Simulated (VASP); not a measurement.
# Tc3Pt (P-6m2) in VASP: notebook

Tc3Pt is run at these levels: r2SCAN; tasks: single point.

Program: VASP 6.6.1. These are calculated values, not measurements. Logs are shortened: lines on timing, memory, paths and dates and some standing lists are left out, and cuts for length are marked.

### 1 The cell of the first run

The structure is hexagonal, space group P-6m2 (No. 187). Conventional cell: a = 2.715 Å, b = 2.715 Å, c = 8.804 Å, α = 90.00°, β = 90.00°, γ = 120.00°. Within 3.5 Å of Tc (site symmetry -6m2) lie 12 Tc at 2.66 to 2.72 Å. Within 3.5 Å of Tc (site symmetry 3m) lie 9 Tc at 2.66 to 2.72 Å and 3 Pt at 2.74 Å. Pt (site symmetry -6m2) has 6 Pt at 2.72 Å and 6 Tc at 2.74 Å within 3.6 Å.

### 2 Single point, r2SCAN

File POSCAR:

```
Tc3Pt
1.0
    2.7154791908      0.0000000000      0.0000000000
   -1.3577400869      2.3516739282      0.0000000000
    0.0000000000      0.0000000000      8.8039145347
Tc Pt
3 1
Direct
    0.0000000000      0.0000000000      0.0000000000
    0.3333333333      0.6666666667      0.7557110000
    0.3333333333      0.6666666667      0.2442890000
    0.0000000000      0.0000000000      0.5000000000
```

File INCAR.step1:

```
ALGO = Normal
EDIFF = 1E-4
ENCUT = 520
GGA = PE
ISMEAR = 0
LASPH = True
LCHARG = False
LREAL = False
LWAVE = True
NBANDS = 32
NELM = 80
PREC = Accurate
SIGMA = 0.1
```

File INCAR.step2:

```
ALGO = Normal
EDIFF = 1E-6
ENCUT = 520
ISIF = 2
ISMEAR = 0
ISTART = 1
LASPH = True
LCHARG = False
LMIXTAU = True
LREAL = False
LWAVE = False
METAGGA = R2SCAN
NBANDS = 32
NELM = 80
PREC = Accurate
SIGMA = 0.1
```

File KPOINTS:

```
k-points
0
Gamma
  10 10 3
```

Potentials or basis: VASP PAW PBE potentials, release 64 (Tc_pv, Pt).

Command:

```sh
$ cat potpaw_PBE.64/Tc_pv/POTCAR potpaw_PBE.64/Pt/POTCAR > POTCAR
$ cp INCAR.step1 INCAR
$ mpirun -np 1 vasp_std > vasp.out
$ cp INCAR.step2 INCAR
$ mpirun -np 1 vasp_std > vasp.out
```

OUTCAR:

```text
EDIFF = 1E-6
   ENCUT = 520
   ISIF = 2
   ISMEAR = 0
   ISTART = 1
   LASPH = True
   LREAL = False
   METAGGA = R2SCAN
   NELM = 80
   PREC = Accurate

 ion  position               nearest neighbor table
   1  0.000  0.000  0.000-   2 2.66   3 2.66   2 2.66   3 2.66   2 2.66   3 2.66
   2  0.333  0.667  0.756-   1 2.66   1 2.66   1 2.66   4 2.74   4 2.74   4 2.74
   3  0.333  0.667  0.244-   1 2.66   1 2.66   1 2.66   4 2.74   4 2.74   4 2.74
   4  0.000  0.000  0.500-   2 2.74   3 2.74   2 2.74   3 2.74   2 2.74   3 2.74

  LATTYP: Found a hexagonal cell.
 ALAT       =     2.7154791908
 C/A-ratio  =     3.2421218931

  Lattice vectors:

 A1 = (   2.7154791908,   0.0000000000,   0.0000000000)
 A2 = (  -1.3577400869,   2.3516739282,   0.0000000000)
 A3 = (   0.0000000000,   0.0000000000,   8.8039145347)

Analysis of symmetry for initial positions (statically):
=====================================================================
 Subroutine PRICEL returns:
 Original cell was already a primitive cell.

 Routine SETGRP: Setting up the symmetry group for a
 hexagonal supercell.

 Subroutine GETGRP returns: Found 12 space group operations
 (whereof 12 operations were pure point group operations)
 out of a pool of 24 trial point group operations.

The static configuration has the point symmetry D_3h.

Analysis of symmetry for dynamics (positions and initial velocities):
=====================================================================
 Subroutine PRICEL returns:
 Original cell was already a primitive cell.

 Routine SETGRP: Setting up the symmetry group for a
 hexagonal supercell.

 Subroutine GETGRP returns: Found 12 space group operations
 (whereof 12 operations were pure point group operations)
 out of a pool of 24 trial point group operations.

The dynamic configuration has the point symmetry D_3h.

 Subroutine INISYM returns: Found 12 space group operations
 (whereof 12 operations are pure point group operations),
 and found     1 'primitive' translations

----------------------------------------------------------------------------------------

                                     Primitive cell

  volume of cell :      56.2211

  direct lattice vectors                    reciprocal lattice vectors
     2.715479191  0.000000000  0.000000000     0.368259128  0.212614587  0.000000000
    -1.357740087  2.351673928  0.000000000     0.000000000  0.425229020  0.000000000
     0.000000000  0.000000000  8.803914535     0.000000000  0.000000000  0.113585837

  length of vectors
     2.715479191  2.715479407  8.803914535     0.425229054  0.425229020  0.113585837

  position of ions in fractional coordinates (direct lattice)
     0.000000000  0.000000000  0.000000000
     0.333333333  0.666666667  0.755711000
     0.333333333  0.666666667  0.244289000
     0.000000000  0.000000000  0.500000000

  ion indices of the primitive-cell ions
   primitive index   ion index
                 1           1
                 2           2
                 3           3
                 4           4

----------------------------------------------------------------------------------------

 KPOINTS: k-points

Automatic generation of k-mesh.
 Grid dimensions read from file:
 generate k-points for:   10   10    3

 Generating k-lattice:

  Cartesian coordinates                     Fractional coordinates (reciprocal lattice)
     0.036825913  0.021261459  0.000000000     0.100000000  0.000000000  0.000000000
     0.000000000  0.042522902  0.000000000     0.000000000  0.100000000  0.000000000
     0.000000000  0.000000000  0.037861946     0.000000000  0.000000000  0.333333333

  Length of vectors
     0.042522905  0.042522902  0.037861946

  Shift w.r.t. Gamma in fractional coordinates (k-lattice)
     0.000000000  0.000000000  0.000000000

 Subroutine IBZKPT returns following result:
 ===========================================

 Found     28 irreducible k-points:

 Following reciprocal coordinates:
            Coordinates               Weight
  0.000000  0.000000  0.000000      1.000000
  0.100000 -0.000000  0.000000      6.000000
  0.200000 -0.000000  0.000000      6.000000
  0.300000  0.000000  0.000000      6.000000
  0.400000 -0.000000  0.000000      6.000000
  0.500000 -0.000000  0.000000      3.000000
[... 16 lines left out ...]
  0.300000  0.100000  0.333333     24.000000
  0.400000  0.100000  0.333333     24.000000
 [... further k-points ...]
   k-points           NKPTS =     28   k-points in BZ     NKDIM =     28   number of bands    NBANDS=     32
   number of dos      NEDOS =    301   number of ions     NIONS =      4
   total plane-waves  NPLWV =  28000
   dimension x,y,z NGX =    20 NGY =   20 NGZ =   70
   dimension x,y,z NGXF=    40 NGYF=   40 NGZF=  140
   ions per type =               3   1
   NGX,Y,Z   is equivalent  to a cutoff of  12.24, 12.24, 13.22 a.u.
   NGXF,Y,Z  is equivalent  to a cutoff of  24.49, 24.49, 26.44 a.u.
 SYSTEM =  unknown system
   PREC   = accura    normal or accurate (medium, high low for compatibility)
   ISTART =      1    job   : 0-new  1-cont  2-samecut
   ICHARG =      0    charge: 1-file 2-atom 10-const
   ISPIN  =      1    spin polarized calculation?
   LNONCOLLINEAR =      F non collinear calculations
   LSORBIT =      F    spin-orbit coupling
   LASPH  =      T    aspherical Exc in radial PAW
   ENCUT  =  520.0 eV  38.22 Ry    6.18 a.u.   5.05  5.05 16.37*2*pi/ulx,y,z
   NELM   =     80;   NELMIN=  2; NELMDL=  0     # of ELM steps
   EDIFF  = 0.1E-05   stopping-criterion for ELM
   LREAL  =      F    real-space projection
   EDIFFG = 0.1E-04   stopping-criterion for IOM
   NSW    =      0    number of steps for IOM
   IBRION =     -1    ionic relax: 0-MD 1-quasi-New 2-CG
   NFREE  =      0    steps in history (QN), initial steepest desc. (CG)
   ISIF   =      2    stress and relaxation
   ISYM   =      2    0-nonsym 1-usesym 2-fastsym
   POTIM  = 0.5000    time-step for ionic-motion
   TEBEG  =    0.0;   TEEND  =   0.0 temperature during run
   PSTRESS=    0.0 pullay stress
   NELECT =      49.0000    total number of electrons
   NUPDOWN=      -1.0000    fix difference up-down
   EMIN   =  10.00;   EMAX   =-10.00  energy-range for DOS
   EFERMI =   0.00;   METHOD = LEGACY
   ISMEAR =     0;   SIGMA  =   0.10  broadening in eV -4-tet -1-fermi 0-gaus
   EFERMI_NEDOS =   21; number of points for ismear=-14 and -15
   IALGO  =     38    algorithm
   IMIX   =      4    mixing-type and parameters
     AMIX     =   0.40;   BMIX     =  1.00
     AMIX_MAG =   1.60;   BMIX_MAG =  1.00
  volume/ion in A,a.u.               =      14.06        94.85
  Fermi-wavevector in a.u.,A,eV,Ry     =   1.563773  2.955103 33.271498  2.445386
  Thomas-Fermi vector in A             =   2.666495
   LORBIT       =      0    0 simple, 1 ext, 2 COOP (PROOUT), +10 PAW based schemes
   METAGGA = R2SCAN    functional components
   LHFCALC =     F    Hartree Fock is set to
   AEXX    =    0.0000 exact exchange contribution
   IVDW    =     0    specifies the selected vdW correction
   LEPSILON=     F    determine dielectric tensor
   LRPA    =     F    only Hartree local field effects (RPA)
 non-spin polarized calculation
 Gauss-broadening in eV      SIGMA  =   0.10
  energy-cutoff  :      520.00
  volume of cell :       56.22
 maximum number of plane-waves:      1535
   NGX = 11   NGY = 11   NGZ = 33

 number of electron      49.0000003 magnetization

 Free energy of the ion-electron system (eV)
  ---------------------------------------------------
  ext. energy  EPLUGINS =         0.00000000
  ---------------------------------------------------
  free energy    TOTEN  =      -129.73161793 eV

  energy without entropy =     -129.71218047  energy(sigma->0) =     -129.72189920

 E-fermi :  12.9650     XC(G=0): -15.2162

 val. band max:       12.9642497539   @ k =   0.2000   0.1000   0.3333
 cond. band min:      12.9694124394   @ k =   0.3000   0.3000   0.3333
 fundamental gap:      0.0051626855
 Fermi energy:        12.9650136397

 k-point     1 :       0.0000    0.0000    0.0000
  band No.  band energies     occupation
      1     -27.9009      2.00000
      2     -27.4420      2.00000
      3     -26.7526      2.00000
      4     -26.7526      2.00000
      5     -26.7201      2.00000
      6     -26.7201      2.00000
[... 24 lines left out ...]
     31      14.6512      0.00000
     32      15.4614      0.00000

 k-point     2 :       0.1000   -0.0000    0.0000
  band No.  band energies     occupation
      1     -27.8660      2.00000
      2     -27.4402      2.00000
      3     -26.8705      2.00000
      4     -26.8587      2.00000
      5     -26.7827      2.00000
      6     -26.7450      2.00000
[... 24 lines left out ...]
     31      14.7664      0.00000
     32      15.5661      0.00000

 k-point     3 :       0.2000   -0.0000    0.0000
  band No.  band energies     occupation
      1     -27.7764      2.00000
      2     -27.4617      2.00000
      3     -27.1470      2.00000
      4     -27.1290      2.00000
      5     -26.8598      2.00000
      6     -26.8252      2.00000
[... 24 lines left out ...]
     31      15.0672      0.00000
     32      15.7602      0.00000

 k-point     4 :       0.3000    0.0000    0.0000
  band No.  band energies     occupation
      1     -27.7174      2.00000
      2     -27.5971      2.00000
      3     -27.4324      2.00000
      4     -27.3958      2.00000
      5     -27.0039      2.00000
      6     -26.9525      2.00000
[... 654 lines left out ...]
     31      15.7194      0.00000
     32      17.1654      0.00000

 k-point    23 :       0.3000    0.1000    0.3333
  band No.  band energies     occupation
      1     -27.7563      2.00000
      2     -27.6914      2.00000
      3     -27.5575      2.00000
      4     -27.4048      2.00000
      5     -27.0954      2.00000
      6     -26.9956      2.00000
[... 24 lines left out ...]
     31      16.3428      0.00000
     32      18.1701      0.00000

 k-point    24 :       0.4000    0.1000    0.3333
  band No.  band energies     occupation
      1     -27.8818      2.00000
      2     -27.8493      2.00000
      3     -27.6893      2.00000
      4     -27.3348      2.00000
      5     -27.1409      2.00000
      6     -27.0576      2.00000
[... 24 lines left out ...]
     31      17.7255      0.00000
     32      18.7446      0.00000

 [... further k-points ...]

------------------------ aborting loop because EDIFF is reached ----------------------------------------

  FORCE on cell =-STRESS in cart. coord.  units (eV):
  Direction    XX          YY          ZZ          XY          YZ          ZX
  --------------------------------------------------------------------------------------
  -------------------------------------------------------------------------------------
  Total        3.1401298      3.1401297      2.7979076     -0.0000007     -0.0000000      0.0000000
  in kB       89.4867603     89.4867576     79.7341840     -0.0000187     -0.0000000      0.0000000
  external PRESSURE =      86.2359006 kB  Pullay stress =       0.0000000 kB

 VOLUME and BASIS-vectors are now :
 -----------------------------------------------------------------------------
  energy-cutoff  :      520.00
  volume of cell :       56.22
      direct lattice vectors                 reciprocal lattice vectors
     2.715479191  0.000000000  0.000000000     0.368259128  0.212614587  0.000000000
    -1.357740087  2.351673928  0.000000000     0.000000000  0.425229020  0.000000000
     0.000000000  0.000000000  8.803914535     0.000000000  0.000000000  0.113585837

 POSITION                                       TOTAL-FORCE (eV/Angst)
 -----------------------------------------------------------------------------------
      0.00000      0.00000      0.00000         0.000000      0.000000      0.000000
     -0.00000      1.56778      6.65322        -0.000000      0.000000     -0.065320
     -0.00000      1.56778      2.15070         0.000000      0.000000      0.065320
      0.00000      0.00000      4.40196        -0.000000      0.000000      0.000000
 -----------------------------------------------------------------------------------
    total drift:                               -0.000001     -0.000000     -0.000000

  FREE ENERGIE OF THE ION-ELECTRON SYSTEM (eV)
  ---------------------------------------------------
  free  energy   TOTEN  =      -129.7316179265 eV

  energy  without entropy=     -129.7121804673  energy(sigma->0) =     -129.72189920
```

Wall time 3.2 min (1 thread of Intel Xeon Platinum 8488C (Sapphire Rapids), shared host); peak memory 0.2 GiB.

Results:

* Free energy: -129.7316 eV
* Pressure: 8.6 GPa
* Largest force: 0.065 eV/Å
* Band gap on the k mesh: zero (an odd number of electrons rules out a gap without spin polarisation)

Forces in eV/Å, atoms in the order of the input:
```
Tc   0.000  0.000  0.000
Tc   0.000  0.000 -0.065
Tc   0.000  0.000  0.065
Pt   0.000  0.000  0.000
```

Caveat: the cell stands under pressure; the PAW data sets were made with another functional, which shifts forces and pressure a little; spin-orbit coupling is left out, which moves the levels of the heavy elements.

### 3 Single point, r2SCAN

This run uses another cell than the first one, of 14.50 Å³/atom.

File POSCAR:

```
Tc3Pt
1.0
    2.7437674682      0.0000000000      0.0000000000
   -1.3718842308      2.3761722948      0.0000000000
    0.0000000000      0.0000000000      8.8956285782
Tc Pt
3 1
Direct
    0.0000000000      0.0000000000      0.0000000000
    0.3333333333      0.6666666667      0.7557110000
    0.3333333333      0.6666666667      0.2442890000
    0.0000000000      0.0000000000      0.5000000000
```

File INCAR.step1:

```
SYSTEM = Tc3Pt
  ALGO = Normal
  EDIFF = 1E-4
  ENCUT = 520
  GGA = PE
  ISMEAR = 0
  LASPH = .True.
  LCHARG = .False.
  LREAL = .False.
  LWAVE = .True.
  NBANDS = 32
  NELM = 60
  PREC = Accurate
  SIGMA = 0.1
```

File INCAR.step2:

```
SYSTEM = Tc3Pt
  ALGO = Normal
  EDIFF = 1E-6
  ENCUT = 520
  ISIF = 2
  ISMEAR = 0
  ISTART = 1
  LASPH = .True.
  LCHARG = .True.
  LELF = .True.
  LMIXTAU = .True.
  LREAL = .False.
  LVHAR = .True.
  LWAVE = .False.
  METAGGA = R2SCAN
  NBANDS = 32
  NELM = 60
  PREC = Accurate
  SIGMA = 0.1
```

File KPOINTS:

```
k-points
0
Gamma
  10 10 3
  0 0 0
```

Potentials or basis: VASP PAW PBE potentials, release 64 (Tc_pv, Pt).

Command:

```sh
$ cat potpaw_PBE.64/Tc_pv/POTCAR potpaw_PBE.64/Pt/POTCAR > POTCAR
$ cp INCAR.step1 INCAR
$ mpirun -np 1 vasp_std > vasp.out
$ cp INCAR.step2 INCAR
$ mpirun -np 1 vasp_std > vasp.out
```

Wall time 3 min (1 thread of Intel Xeon Platinum 8488C (Sapphire Rapids), shared host); peak memory 0.2 GiB.

The run converged. Its results:

- Free energy: -129.7708 eV
- Pressure: -1.7 GPa
- Band gap on the k mesh: zero (an odd number of electrons rules out a gap without spin polarisation)

Stress tensor (GPa, compression positive):
```
-1.37  0.00  0.00
 0.00 -1.37  0.00
 0.00  0.00 -2.44
```

Levels at points of the mesh, in eV from the Fermi level:
| k point | band 21 | band 22 | band 23 | band 24 | band 25 | band 26 | band 27 | band 28 |
| --- | --- | --- | --- | --- | --- | --- | --- | --- |
| (0.00, 0.00, 0.00) | -1.78 | -1.76 | -1.40 | -1.40 | -1.22 | -1.22 | 0.69 | 0.69 |
| (0.50, 0.00, 0.00) | -1.10 | -0.30 | 0.09 | 0.39 | 0.95 | 2.75 | 2.87 | 2.97 |

Caveat: the PAW data sets were made with another functional, which shifts forces and pressure a little; spin-orbit coupling is left out, which moves the levels of the heavy elements.

### 4 Single point, r2SCAN

This run uses another cell than the first one, of 14.94 Å³/atom.

File POSCAR:

```
Tc3Pt
1.0
    2.7714841671      0.0000000000      0.0000000000
   -1.3857425852      2.4001756597      0.0000000000
    0.0000000000      0.0000000000      8.9854894943
Tc Pt
3 1
Direct
    0.0000000000      0.0000000000      0.0000000000
    0.3333333333      0.6666666667      0.7557110000
    0.3333333333      0.6666666667      0.2442890000
    0.0000000000      0.0000000000      0.5000000000
```

File INCAR.step1:

```
SYSTEM = Tc3Pt
PREC = Accurate ; ENCUT = 520
ISMEAR = 0 ; SIGMA = 0.1
LREAL = .False. ; LASPH = .True.
NELM = 100 ; NBANDS = 32
GGA = PE ; ALGO = Normal
EDIFF = 1E-4 ; LWAVE = .True.
LCHARG = .False.
```

File INCAR.step2:

```
SYSTEM = Tc3Pt
PREC = Accurate ; ENCUT = 520
EDIFF = 1E-7 ; ISMEAR = 0
SIGMA = 0.1 ; LREAL = .False.
LASPH = .True. ; NELM = 100
ALGO = Normal ; ISIF = 2
LWAVE = .False. ; LCHARG = .False.
METAGGA = R2SCAN ; LMIXTAU = .True.
NBANDS = 32 ; ISTART = 1
```

File KPOINTS:

```
regular mesh
0
Gamma
  10 10 3
  0 0 0
```

Command:

```sh
$ cat potpaw_PBE.64/Tc_pv/POTCAR potpaw_PBE.64/Pt/POTCAR > POTCAR
$ cp INCAR.step1 INCAR
$ mpirun -np 1 vasp_std > vasp.out
$ cp INCAR.step2 INCAR
$ mpirun -np 1 vasp_std > vasp.out
```

Wall time 5.3 min (1 thread of Intel Xeon Platinum 8488C (Sapphire Rapids), shared host); peak memory 0.22 GiB.

It converged, with:

```yaml
Free_energy: -129.7050 eV
Pressure: -10.4 GPa
Largest_force: 0.062 eV/Å
Band_gap_on_the_k_mesh: zero (an odd number of electrons rules out a gap without spin polarisation)
```

Forces on the atoms (eV/Å):
```
Tc   0.000  0.000  0.000
Tc   0.000  0.000  0.062
Tc   0.000  0.000 -0.062
Pt   0.000  0.000  0.000
```

Stress tensor (GPa, compression positive):
```
-10.02   0.00   0.00
  0.00 -10.02   0.00
  0.00   0.00 -11.16
```

Levels at points of the mesh, in eV from the Fermi level:
| k point | band 22 | band 23 | band 24 | band 25 | band 26 | band 27 |
| --- | --- | --- | --- | --- | --- | --- |
| (0.00, 0.00, 0.00) | -1.69 | -1.34 | -1.34 | -1.17 | -1.17 | 0.66 |
| (0.50, 0.00, 0.00) | -0.30 | 0.09 | 0.37 | 0.91 | 2.62 | 2.76 |

Caveat: the cell stands under tension; the PAW data sets were made with another functional, which shifts forces and pressure a little; spin-orbit coupling is left out, which moves the levels of the heavy elements.

### 5 The runs side by side

| cell | gap on the mesh (eV) | pressure (GPa) | largest force (eV/Å) |
| --- | --- | --- | --- |
| a = 2.715, b = 2.715, c = 8.804 Å, angles 90.0, 90.0, 120.0°, 4 atoms | none | 8.6 | 0.07 |
| a = 2.744, b = 2.744, c = 8.896 Å, angles 90.0, 90.0, 120.0°, 4 atoms | none | -1.7 | - |
| a = 2.771, b = 2.771, c = 8.985 Å, angles 90.0, 90.0, 120.0°, 4 atoms | none | -10.4 | 0.06 |

Alike in all rows: task single point; level r2SCAN; potentials or basis VASP PAW PBE potentials, release 64 (Tc_pv, Pt); no spin polarisation; k mesh 10 × 10 × 3; cutoff (eV) 520; smearing gaussian 0.1 eV.

Caveats: the PAW data sets were made with another functional, which shifts forces and pressure a little; spin-orbit coupling is left out, which moves the levels of the heavy elements; the cell stands under pressure (at least some runs); the cell stands under tension (at least some runs).

Total energies depend on the potentials used, so only differences within one code and one set of settings carry meaning.

The gap in the log of VASP goes by the Fermi energy; the results here count the filled bands.